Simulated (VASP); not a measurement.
# Y2C (R-3m) in VASP: notebook, part 2 of 3

VASP 6.6.1. The steps go on from the part before.

**3. Single point, PBEsol (21.64 Å³/atom)**

This run uses another cell than the first one, of 21.64 Å³/atom.

INCAR

```
PREC = Accurate
ENCUT = 520
EDIFF = 1E-6
ISMEAR = 0
SIGMA = 0.1
LREAL = False
LASPH = True
NELM = 60
ALGO = Normal
ISIF = 2
LWAVE = False
LCHARG = True
GGA = PS
LELF = True
LVHAR = True
NBANDS = 20
```

KPOINTS

```
Automatic mesh
0
Gamma
  12 12 12
```

POSCAR

```
Y2C
1.0
    1.7673940509      1.0204054311      5.9994458411
   -1.7673940509      1.0204054311      5.9994458411
    0.0000000000     -2.0408108621      5.9994458411
Y C
2 1
Direct
    0.2591149023      0.2591149023      0.2591149023
    0.7408850977      0.7408850977      0.7408850977
    0.0000000000      0.0000000000      0.0000000000
```

Potentials or basis: VASP PAW PBE potentials, release 64 (Y_sv, C).

Command:

```bash
$ cat potpaw_PBE.64/Y_sv/POTCAR potpaw_PBE.64/C/POTCAR > POTCAR
$ mpirun -np 1 vasp_std > vasp.out
```

OUTCAR:

```text
PREC = Accurate
   ENCUT = 520
   EDIFF = 1E-6
   ISMEAR = 0
   LREAL = False
   LASPH = True
   NELM = 60
   ISIF = 2
   GGA = PS

 ion  position               nearest neighbor table
   1  0.259  0.259  0.259-   3 2.44   3 2.44   3 2.44   2 3.36   2 3.36   2 3.36   2 3.90   2 3.90
                             2 3.90
   2  0.741  0.741  0.741-   3 2.44   3 2.44   3 2.44   1 3.36   1 3.36   1 3.36   1 3.90   1 3.90
                             1 3.90
   3  0.000  0.000  0.000-   2 2.44   2 2.44   1 2.44   1 2.44   2 2.44   1 2.44

  LATTYP: Found a trigonal (rhomboedric) cell.
 ALAT       =     6.3370544715
 COS(alpha) =     0.8444314181

  Lattice vectors:

 A1 = (   1.7673940509,   1.0204054311,   5.9994458411)
 A2 = (  -1.7673940509,   1.0204054311,   5.9994458411)
 A3 = (   0.0000000000,  -2.0408108621,   5.9994458411)

Analysis of symmetry for initial positions (statically):
=====================================================================
 Subroutine PRICEL returns:
 Original cell was already a primitive cell.

 Routine SETGRP: Setting up the symmetry group for a
 trigonal (rhombohedral) supercell.

 Subroutine GETGRP returns: Found 12 space group operations
 (whereof 12 operations were pure point group operations)
 out of a pool of 12 trial point group operations.

The static configuration has the point symmetry D_3d.

Analysis of symmetry for dynamics (positions and initial velocities):
=====================================================================
 Subroutine PRICEL returns:
 Original cell was already a primitive cell.

 Routine SETGRP: Setting up the symmetry group for a
 trigonal (rhombohedral) supercell.

 Subroutine GETGRP returns: Found 12 space group operations
 (whereof 12 operations were pure point group operations)
 out of a pool of 12 trial point group operations.

The dynamic configuration has the point symmetry D_3d.

 Subroutine INISYM returns: Found 12 space group operations
 (whereof 12 operations are pure point group operations),
 and found     1 'primitive' translations

----------------------------------------------------------------------------------------

                                     Primitive cell

  volume of cell :      64.9185

  direct lattice vectors                    reciprocal lattice vectors
     1.767394051  1.020405431  5.999445841     0.282902389  0.163333771  0.055560687
    -1.767394051  1.020405431  5.999445841    -0.282902389  0.163333771  0.055560687
     0.000000000 -2.040810862  5.999445841     0.000000000 -0.326667541  0.055560687

  length of vectors
     6.337054472  6.337054472  6.337054472     0.331358827  0.331358827  0.331358827

  position of ions in fractional coordinates (direct lattice)
     0.259114902  0.259114902  0.259114902
     0.740885098  0.740885098  0.740885098
     0.000000000  0.000000000  0.000000000

  ion indices of the primitive-cell ions
   primitive index   ion index
                 1           1
                 2           2
                 3           3

----------------------------------------------------------------------------------------

 KPOINTS: Automatic mesh

Automatic generation of k-mesh.
 Grid dimensions read from file:
 generate k-points for:   12   12   12

 Generating k-lattice:

  Cartesian coordinates                     Fractional coordinates (reciprocal lattice)
     0.023575199  0.013611148  0.004630057     0.083333333  0.000000000  0.000000000
    -0.023575199  0.013611148  0.004630057     0.000000000  0.083333333  0.000000000
     0.000000000 -0.027222295  0.004630057    -0.000000000 -0.000000000  0.083333333

  Length of vectors
     0.027613236  0.027613236  0.027613236

  Shift w.r.t. Gamma in fractional coordinates (k-lattice)
     0.000000000  0.000000000  0.000000000

 Subroutine IBZKPT returns following result:
 ===========================================

 Found    189 irreducible k-points:

 Following reciprocal coordinates:
            Coordinates               Weight
  0.000000  0.000000  0.000000      1.000000
  0.083333  0.000000  0.000000      6.000000
  0.166667 -0.000000  0.000000      6.000000
  0.250000 -0.000000  0.000000      6.000000
  0.333333  0.000000  0.000000      6.000000
  0.416667  0.000000  0.000000      6.000000
[... 16 lines left out ...]
  0.500000  0.166667  0.000000     12.000000
 -0.416667  0.166667  0.000000     12.000000
 [... further k-points ...]
   k-points           NKPTS =    189   k-points in BZ     NKDIM =    189   number of bands    NBANDS=     20
   number of dos      NEDOS =    301   number of ions     NIONS =      3
   total plane-waves  NPLWV = 110592
   dimension x,y,z NGX =    48 NGY =   48 NGZ =   48
   dimension x,y,z NGXF=    96 NGYF=   96 NGZF=   96
   ions per type =               2   1
   NGX,Y,Z   is equivalent  to a cutoff of  12.59, 12.59, 12.59 a.u.
   NGXF,Y,Z  is equivalent  to a cutoff of  25.18, 25.18, 25.18 a.u.
 SYSTEM =  unknown system
   PREC   = accura    normal or accurate (medium, high low for compatibility)
   ISTART =      0    job   : 0-new  1-cont  2-samecut
   ICHARG =      2    charge: 1-file 2-atom 10-const
   ISPIN  =      1    spin polarized calculation?
   LNONCOLLINEAR =      F non collinear calculations
   LSORBIT =      F    spin-orbit coupling
   LASPH  =      T    aspherical Exc in radial PAW
   ENCUT  =  520.0 eV  38.22 Ry    6.18 a.u.  11.78 11.78 11.78*2*pi/ulx,y,z
   NELM   =     60;   NELMIN=  2; NELMDL= -5     # of ELM steps
   EDIFF  = 0.1E-05   stopping-criterion for ELM
   LREAL  =      F    real-space projection
   EDIFFG = 0.1E-04   stopping-criterion for IOM
   NSW    =      0    number of steps for IOM
   IBRION =     -1    ionic relax: 0-MD 1-quasi-New 2-CG
   NFREE  =      0    steps in history (QN), initial steepest desc. (CG)
   ISIF   =      2    stress and relaxation
   ISYM   =      2    0-nonsym 1-usesym 2-fastsym
   POTIM  = 0.5000    time-step for ionic-motion
   TEBEG  =    0.0;   TEEND  =   0.0 temperature during run
   PSTRESS=    0.0 pullay stress
   NELECT =      26.0000    total number of electrons
   NUPDOWN=      -1.0000    fix difference up-down
   EMIN   =  10.00;   EMAX   =-10.00  energy-range for DOS
   EFERMI =   0.00;   METHOD = LEGACY
   ISMEAR =     0;   SIGMA  =   0.10  broadening in eV -4-tet -1-fermi 0-gaus
   EFERMI_NEDOS =   21; number of points for ismear=-14 and -15
   IALGO  =     38    algorithm
   IMIX   =      4    mixing-type and parameters
     AMIX     =   0.40;   BMIX     =  1.00
     AMIX_MAG =   1.60;   BMIX_MAG =  1.00
  volume/ion in A,a.u.               =      21.64       146.03
  Fermi-wavevector in a.u.,A,eV,Ry     =   1.206729  2.280387 19.812736  1.456195
  Thomas-Fermi vector in A             =   2.342388
   LORBIT       =      0    0 simple, 1 ext, 2 COOP (PROOUT), +10 PAW based schemes
   GGA     = PS    functional components
   LHFCALC =     F    Hartree Fock is set to
   AEXX    =    0.0000 exact exchange contribution
   IVDW    =     0    specifies the selected vdW correction
   LEPSILON=     F    determine dielectric tensor
   LRPA    =     F    only Hartree local field effects (RPA)
 non-spin polarized calculation
 Gauss-broadening in eV      SIGMA  =   0.10
  energy-cutoff  :      520.00
  volume of cell :       64.92
 maximum number of plane-waves:      1798
   NGX = 23   NGY = 23   NGZ = 23

 number of electron      26.0000000 magnetization

 Free energy of the ion-electron system (eV)
  ---------------------------------------------------
  ext. energy  EPLUGINS =         0.00000000
  ---------------------------------------------------
  free energy    TOTEN  =       -24.26905476 eV

  energy without entropy =      -24.25198778  energy(sigma->0) =      -24.26052127

 E-fermi :   3.4727     XC(G=0): -10.1692

 val. band max:        3.4709837786   @ k =  -0.3333   0.3333   0.2500
 cond. band min:       3.4751057844   @ k =  -0.3333   0.4167   0.1667
 fundamental gap:      0.0041220058
 Fermi energy:         3.4727127724

 k-point     1 :       0.0000    0.0000    0.0000
  band No.  band energies     occupation
      1     -38.2793      2.00000
      2     -38.1893      2.00000
      3     -18.7460      2.00000
      4     -18.0995      2.00000
      5     -18.0995      2.00000
      6     -18.0196      2.00000
[... 12 lines left out ...]
     19       7.7872      0.00000
[... 513 lines left out ...]
      4     -18.5983      2.00000
      5     -18.3889      2.00000
      6     -18.3101      2.00000
[... 12 lines left out ...]
     19       8.6534      0.00000
     20       9.2265      0.00000

 [... further k-points ...]

------------------------ aborting loop because EDIFF is reached ----------------------------------------

  FORCE on cell =-STRESS in cart. coord.  units (eV):
  Direction    XX          YY          ZZ          XY          YZ          ZX
  --------------------------------------------------------------------------------------
  -------------------------------------------------------------------------------------
  Total        0.7462310      0.7462310      0.7624803      0.0000000      0.0000000     -0.0000000
  in kB       18.4168503     18.4168503     18.8178780      0.0000000      0.0000000     -0.0000000
  external PRESSURE =      18.5505262 kB  Pullay stress =       0.0000000 kB

 VOLUME and BASIS-vectors are now :
 -----------------------------------------------------------------------------
  energy-cutoff  :      520.00
  volume of cell :       64.92
      direct lattice vectors                 reciprocal lattice vectors
     1.767394051  1.020405431  5.999445841     0.282902389  0.163333771  0.055560687
    -1.767394051  1.020405431  5.999445841    -0.282902389  0.163333771  0.055560687
     0.000000000 -2.040810862  5.999445841     0.000000000 -0.326667541  0.055560687

 POSITION                                       TOTAL-FORCE (eV/Angst)
 -----------------------------------------------------------------------------------
      0.00000      0.00000      4.66364         0.000000      0.000000      0.011247
      0.00000      0.00000     13.33470         0.000000     -0.000000     -0.011247
      0.00000      0.00000      0.00000        -0.000000      0.000000      0.000000
 -----------------------------------------------------------------------------------
    total drift:                                0.000000     -0.000000      0.000000

  FREE ENERGIE OF THE ION-ELECTRON SYSTEM (eV)
  ---------------------------------------------------
  free  energy   TOTEN  =       -24.2690547554 eV

  energy  without entropy=      -24.2519877771  energy(sigma->0) =      -24.26052127
```

Wall time 8.3 min (1 thread of AMD EPYC 7R13 (Zen 3), shared host); peak memory 0.48 GiB.

Results:

```yaml
Free_energy: -24.2691 eV
Pressure: 1.9 GPa
Largest_force: 0.011 eV/Å
Band_gap_on_the_k_mesh: zero (bands 13 and 14 overlap by 0.42 eV)
```

Forces on the atoms (eV/Å):
```
Y    0.000  0.000  0.011
Y    0.000  0.000 -0.011
C    0.000  0.000  0.000
```

Caveat: the PAW data sets were made with another functional, which shifts forces and pressure a little.

**4. Single point, PBEsol**

This run uses another cell than the first one, of 22.31 Å³/atom.

INCAR

```
  PREC = Accurate
  ENCUT = 520
  EDIFF = 1E-6
  ISMEAR = 0
  SIGMA = 0.1
  LREAL = F
  LASPH = T
  NELM = 100
  ALGO = Normal
  ISIF = 2
  LWAVE = F
  LCHARG = F
  GGA = PS
  NBANDS = 20
```

KPOINTS

```
regular mesh
0
Gamma
  12 12 12
```

POSCAR

```
Y2C
1.0
    1.7814415044      1.0285157321      6.0878374478
   -1.7814415044      1.0285157321      6.0878374478
    0.0000000000     -2.0570314642      6.0878374478
Y C
2 1
Direct
    0.2601510103      0.2601510103      0.2601510103
    0.7398489897      0.7398489897      0.7398489897
    0.0000000000      0.0000000000      0.0000000000
```

Command:

```bash
$ cat potpaw_PBE.64/Y_sv/POTCAR potpaw_PBE.64/C/POTCAR > POTCAR
$ mpirun -np 1 vasp_std > vasp.out
```

Run time: 7.8 min. Hardware: 1 thread of AMD EPYC 7R13 (Zen 3), shared host; peak memory 0.48 GiB.

Results (log left out):

- Free energy: -24.2803 eV
- Pressure: -0.1 GPa
- Band gap on the k mesh: zero (bands 13 and 14 overlap by 0.41 eV)

Forces on the atoms (eV/Å):
```
Y    0.000  0.000  0.003
Y    0.000  0.000 -0.003
C    0.000  0.000  0.000
```

Levels at points of the mesh, in eV from the Fermi level:
```tsv
k point	band 10	band 11	band 12	band 13	band 14	band 15	band 16	band 17
(0.00, 0.00, 0.00)	-3.52	-1.95	-1.37	-1.37	2.09	2.16	2.16	4.00
(0.50, 0.00, 0.00)	-2.96	-1.58	-1.17	-0.34	-0.04	0.86	3.55	3.93
(0.50, 0.50, 0.00)	-3.30	-1.46	-1.27	-0.51	-0.02	1.41	3.67	4.48
(0.50, 0.50, 0.50)	-4.07	-1.32	-1.32	-0.77	0.94	2.33	2.33	3.88
```

Caveat: the PAW data sets were made with another functional, which shifts forces and pressure a little.

(Continued in part 3 of 3.)
